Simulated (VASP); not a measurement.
# NiPt (P4/mmm) in VASP: single point with PBEsol

Aim: the single point of NiPt with PBEsol.

All numbers are computed with VASP 6.6.1; they aren't measurements. Logs are shortened: lines on timing, memory, paths and dates and some standing lists are left out, and cuts for length are marked.

**1. The crystal as given**

It takes space group P4/mmm (No. 123, tetragonal). The conventional cell has a = 2.710 Å, b = 2.710 Å, c = 3.578 Å, α = 90.00°, β = 90.00°, γ = 90.00°. Ni (site symmetry 4/mmm) is surrounded by 8 Pt at 2.62 Å and 4 Ni at 2.71 Å. Pt (site symmetry 4/mmm) is surrounded by 8 Ni at 2.62 Å and 4 Pt at 2.71 Å.

The cell comes from a database or a generator and needn't be the stable form of this composition.

**2. Single point, PBEsol, collinear spin, typed start**

The input, INCAR:

```
ALGO = Normal ; EDIFF = 1E-6
ENCUT = 520 ; GGA = PS
ISIF = 2 ; ISMEAR = 0
ISPIN = 2 ; LASPH = True
LCHARG = False ; LMAXMIX = 4
LORBIT = 11 ; LREAL = False
LWAVE = False ; MAGMOM = 2 1
NBANDS = 21 ; NELM = 150
PREC = Accurate ; SIGMA = 0.1
```

The input, KPOINTS:

```
k-points
0
Gamma
  6 6 6
```

The input, POSCAR:

```
NiPt
1.0
    2.7099397941      0.0000000000      0.0000000000
    0.0000000000      2.7099397941      0.0000000000
    0.0000000000      0.0000000000      3.5783200000
Ni Pt
1 1
Direct
    0.5000000000      0.5000000000      0.5000000000
    0.0000000000      0.0000000000      0.0000000000
```

Potentials or basis: VASP PAW PBE potentials, release 64 (Ni, Pt).

On the command line:

```
$ cat potpaw_PBE.64/Ni/POTCAR potpaw_PBE.64/Pt/POTCAR > POTCAR
$ mpirun -np 1 vasp_std > vasp.out
```

OUTCAR:

```text
EDIFF = 1E-6
   ENCUT = 520
   GGA = PS
   ISIF = 2
   ISMEAR = 0
   ISPIN = 2
   LASPH = True
   LORBIT = 11
   LREAL = False
   NELM = 150
   PREC = Accurate

 ion  position               nearest neighbor table
   1  0.500  0.500  0.500-   2 2.62   2 2.62   2 2.62   2 2.62   2 2.62   2 2.62   2 2.62   2 2.62

   2  0.000  0.000  0.000-   1 2.62   1 2.62   1 2.62   1 2.62   1 2.62   1 2.62   1 2.62   1 2.62

  LATTYP: Found a simple tetragonal cell.
 ALAT       =     2.7099397941
 C/A-ratio  =     1.3204426193

  Lattice vectors:

 A1 = (   2.7099397941,   0.0000000000,   0.0000000000)
 A2 = (   0.0000000000,   2.7099397941,   0.0000000000)
 A3 = (   0.0000000000,   0.0000000000,   3.5783200000)

Analysis of symmetry for initial positions (statically):
=====================================================================
 Subroutine PRICEL returns:
 Original cell was already a primitive cell.

 Routine SETGRP: Setting up the symmetry group for a
 simple tetragonal supercell.

 Subroutine GETGRP returns: Found 16 space group operations
 (whereof 16 operations were pure point group operations)
 out of a pool of 16 trial point group operations.

The static configuration has the point symmetry D_4h.

Analysis of symmetry for dynamics (positions and initial velocities):
=====================================================================
 Subroutine PRICEL returns:
 Original cell was already a primitive cell.

 Routine SETGRP: Setting up the symmetry group for a
 simple tetragonal supercell.

 Subroutine GETGRP returns: Found 16 space group operations
 (whereof 16 operations were pure point group operations)
 out of a pool of 16 trial point group operations.

The dynamic configuration has the point symmetry D_4h.

Analysis of structural, dynamic, and magnetic symmetry:
=====================================================================
 Subroutine PRICEL returns:
 Original cell was already a primitive cell.

 Routine SETGRP: Setting up the symmetry group for a
 simple tetragonal supercell.

 Subroutine GETGRP returns: Found 16 space group operations
 (whereof 16 operations were pure point group operations)
 out of a pool of 16 trial point group operations.

The overall configuration has the point symmetry D_4h.

 Subroutine INISYM returns: Found 16 space group operations
 (whereof 16 operations are pure point group operations),
 and found     1 'primitive' translations

----------------------------------------------------------------------------------------

                                     Primitive cell

  volume of cell :      26.2784

  direct lattice vectors                    reciprocal lattice vectors
     2.709939794  0.000000000  0.000000000     0.369011888  0.000000000  0.000000000
     0.000000000  2.709939794  0.000000000     0.000000000  0.369011888  0.000000000
     0.000000000  0.000000000  3.578320000     0.000000000  0.000000000  0.279460753

  length of vectors
     2.709939794  2.709939794  3.578320000     0.369011888  0.369011888  0.279460753

  position of ions in fractional coordinates (direct lattice)
     0.500000000  0.500000000  0.500000000
     0.000000000  0.000000000  0.000000000

  ion indices of the primitive-cell ions
   primitive index   ion index
                 1           1
                 2           2

----------------------------------------------------------------------------------------

 KPOINTS: k-points

Automatic generation of k-mesh.
 Grid dimensions read from file:
 generate k-points for:    6    6    6

 Generating k-lattice:

  Cartesian coordinates                     Fractional coordinates (reciprocal lattice)
     0.061501981  0.000000000  0.000000000     0.166666667  0.000000000  0.000000000
     0.000000000  0.061501981  0.000000000     0.000000000  0.166666667  0.000000000
     0.000000000  0.000000000  0.046576792     0.000000000  0.000000000  0.166666667

  Length of vectors
     0.061501981  0.061501981  0.046576792

  Shift w.r.t. Gamma in fractional coordinates (k-lattice)
     0.000000000  0.000000000  0.000000000

 Subroutine IBZKPT returns following result:
 ===========================================

 Found     40 irreducible k-points:

 Following reciprocal coordinates:
            Coordinates               Weight
  0.000000  0.000000  0.000000      1.000000
  0.166667  0.000000  0.000000      4.000000
  0.333333  0.000000  0.000000      4.000000
  0.500000  0.000000  0.000000      2.000000
  0.166667  0.166667  0.000000      4.000000
  0.333333  0.166667  0.000000      8.000000
[... 16 lines left out ...]
  0.333333  0.000000  0.333333      8.000000
  0.500000  0.000000  0.333333      4.000000
 [... further k-points ...]
   k-points           NKPTS =     40   k-points in BZ     NKDIM =     40   number of bands    NBANDS=     21
   number of dos      NEDOS =    301   number of ions     NIONS =      2
   total plane-waves  NPLWV =  11200
   dimension x,y,z NGX =    20 NGY =   20 NGZ =   28
   dimension x,y,z NGXF=    40 NGYF=   40 NGZF=   56
   ions per type =               1   1
   NGX,Y,Z   is equivalent  to a cutoff of  12.27, 12.27, 13.01 a.u.
   NGXF,Y,Z  is equivalent  to a cutoff of  24.54, 24.54, 26.02 a.u.
 SYSTEM =  unknown system
   PREC   = accura    normal or accurate (medium, high low for compatibility)
   ISTART =      0    job   : 0-new  1-cont  2-samecut
   ICHARG =      2    charge: 1-file 2-atom 10-const
   ISPIN  =      2    spin polarized calculation?
   LNONCOLLINEAR =      F non collinear calculations
   LSORBIT =      F    spin-orbit coupling
   LASPH  =      T    aspherical Exc in radial PAW
   ENCUT  =  520.0 eV  38.22 Ry    6.18 a.u.   5.04  5.04  6.65*2*pi/ulx,y,z
   NELM   =    150;   NELMIN=  2; NELMDL= -5     # of ELM steps
   EDIFF  = 0.1E-05   stopping-criterion for ELM
   LREAL  =      F    real-space projection
   EDIFFG = 0.1E-04   stopping-criterion for IOM
   NSW    =      0    number of steps for IOM
   IBRION =     -1    ionic relax: 0-MD 1-quasi-New 2-CG
   NFREE  =      0    steps in history (QN), initial steepest desc. (CG)
   ISIF   =      2    stress and relaxation
   ISYM   =      2    0-nonsym 1-usesym 2-fastsym
   POTIM  = 0.5000    time-step for ionic-motion
   TEBEG  =    0.0;   TEEND  =   0.0 temperature during run
   PSTRESS=    0.0 pullay stress
   NELECT =      20.0000    total number of electrons
   NUPDOWN=      -1.0000    fix difference up-down
   EMIN   =  10.00;   EMAX   =-10.00  energy-range for DOS
   EFERMI =   0.00;   METHOD = LEGACY
   ISMEAR =     0;   SIGMA  =   0.10  broadening in eV -4-tet -1-fermi 0-gaus
   EFERMI_NEDOS =   21; number of points for ismear=-14 and -15
   IALGO  =     38    algorithm
   IMIX   =      4    mixing-type and parameters
     AMIX     =   0.40;   BMIX     =  1.00
     AMIX_MAG =   1.60;   BMIX_MAG =  1.00
  volume/ion in A,a.u.               =      13.14        88.67
  Fermi-wavevector in a.u.,A,eV,Ry     =   1.494693  2.824560 30.396875  2.234107
  Thomas-Fermi vector in A             =   2.606933
   LORBIT       =     11    0 simple, 1 ext, 2 COOP (PROOUT), +10 PAW based schemes
   GGA     = PS    functional components
   LHFCALC =     F    Hartree Fock is set to
   AEXX    =    0.0000 exact exchange contribution
   IVDW    =     0    specifies the selected vdW correction
   LEPSILON=     F    determine dielectric tensor
   LRPA    =     F    only Hartree local field effects (RPA)
 spin polarized calculation
 Gauss-broadening in eV      SIGMA  =   0.10
  energy-cutoff  :      520.00
  volume of cell :       26.28
 maximum number of plane-waves:       721
   NGX = 11   NGY = 11   NGZ = 13

 number of electron      20.0000010 magnetization       0.6807928

 Free energy of the ion-electron system (eV)
  ---------------------------------------------------
  ext. energy  EPLUGINS =         0.00000000
  ---------------------------------------------------
  free energy    TOTEN  =       -13.31811497 eV

  energy without entropy =      -13.30505846  energy(sigma->0) =      -13.31158672

 E-fermi :  10.0465     XC(G=0): -13.4657

 val. band max:       10.0423988037   @ k =   0.5000   0.3333   0.5000
 cond. band min:      10.0500766508   @ k =   0.5000   0.0000   0.3333
 fundamental gap:      0.0076778472
 Fermi energy:        10.0464685754

 spin component 1

 k-point     1 :       0.0000    0.0000    0.0000
  band No.  band energies     occupation
      1       0.3761      1.00000
      2       4.0297      1.00000
      3       4.0794      1.00000
      4       7.0602      1.00000
      5       7.0602      1.00000
      6       8.0361      1.00000
[... 13 lines left out ...]
     20      32.2733      0.00000
     21      34.1662      0.00000
[... 529 lines left out ...]
 k-point    24 :       0.5000    0.0000    0.3333
  band No.  band energies     occupation
      1       3.8302      1.00000
      2       3.8754      1.00000
      3       6.6816      1.00000
      4       6.7783      1.00000
      5       7.2461      1.00000
      6       8.0264      1.00000
[... 13 lines left out ...]
     20      31.9997      0.00000
     21      35.3132      0.00000

 [... further k-points ...]

 spin component 2

 k-point     1 :       0.0000    0.0000    0.0000
  band No.  band energies     occupation
      1       0.3911      1.00000
      2       4.1423      1.00000
      3       4.1769      1.00000
      4       7.4100      1.00000
      5       7.4100      1.00000
      6       8.3703      1.00000
[... 13 lines left out ...]
     20      32.2736      0.00000
     21      34.1768      0.00000
[... 529 lines left out ...]
 k-point    24 :       0.5000    0.0000    0.3333
  band No.  band energies     occupation
      1       3.9487      1.00000
      2       3.9965      1.00000
      3       6.8275      1.00000
      4       7.0271      1.00000
      5       7.5543      1.00000
      6       8.3336      1.00000
[... 13 lines left out ...]
     20      32.0358      0.00000
     21      35.3478      0.00000

 [... further k-points ...]
[... 5 lines left out ...]
  --------------------------------------------------------------------------------------
  -------------------------------------------------------------------------------------
  Total       -1.3236517     -1.3236517     -1.0336247      0.0000000      0.0000000     -0.0000000
  in kB      -80.7022896    -80.7022896    -63.0195095      0.0000000      0.0000000     -0.0000000
  external PRESSURE =     -74.8080296 kB  Pullay stress =       0.0000000 kB

 VOLUME and BASIS-vectors are now :
 -----------------------------------------------------------------------------
  energy-cutoff  :      520.00
  volume of cell :       26.28
      direct lattice vectors                 reciprocal lattice vectors
     2.709939794  0.000000000  0.000000000     0.369011888  0.000000000  0.000000000
     0.000000000  2.709939794  0.000000000     0.000000000  0.369011888  0.000000000
     0.000000000  0.000000000  3.578320000     0.000000000  0.000000000  0.279460753

 POSITION                                       TOTAL-FORCE (eV/Angst)
 -----------------------------------------------------------------------------------
      1.35497      1.35497      1.78916         0.000000      0.000000      0.000000
      0.00000      0.00000      0.00000         0.000000      0.000000      0.000000
 -----------------------------------------------------------------------------------
    total drift:                               -0.000000      0.000000      0.000000

  FREE ENERGIE OF THE ION-ELECTRON SYSTEM (eV)
  ---------------------------------------------------
  free  energy   TOTEN  =       -13.3181149749 eV

  energy  without entropy=      -13.3050584590  energy(sigma->0) =      -13.31158672

 total charge

# of ion       s       p       d       tot
------------------------------------------
    1        0.437   0.467   8.319   9.222
    2        0.695   0.640   8.027   9.362
--------------------------------------------------
tot          1.132   1.106  16.346  18.584

 magnetization (x)

# of ion       s       p       d       tot
------------------------------------------
    1       -0.003  -0.006   0.485   0.476
    2       -0.005  -0.017   0.235   0.213
--------------------------------------------------
tot         -0.009  -0.023   0.720   0.689
```

Run time: 41 s. Hardware: 1 thread of Intel Xeon Platinum 8488C (Sapphire Rapids), shared host; peak memory 0.17 GiB.

What came out:

```yaml
Free_energy: -13.3181 eV
Pressure: -7.5 GPa
Band_gap_on_the_k_mesh: none (metal or under the smearing width)
Net_moment: 0.68 μB per cell
Site_moments: Ni +0.48; Pt +0.21 μB
Valence_electrons_inside_the_program's_atomic_spheres: Ni 9.22; Pt 9.36
```

Caveat: the k mesh is coarse (spacing up to 0.39 Å⁻¹), so the values aren't converged; the PAW data sets were made with another functional, which shifts forces and pressure a little. Spin-orbit coupling is left out, which matters for the levels of Pt.
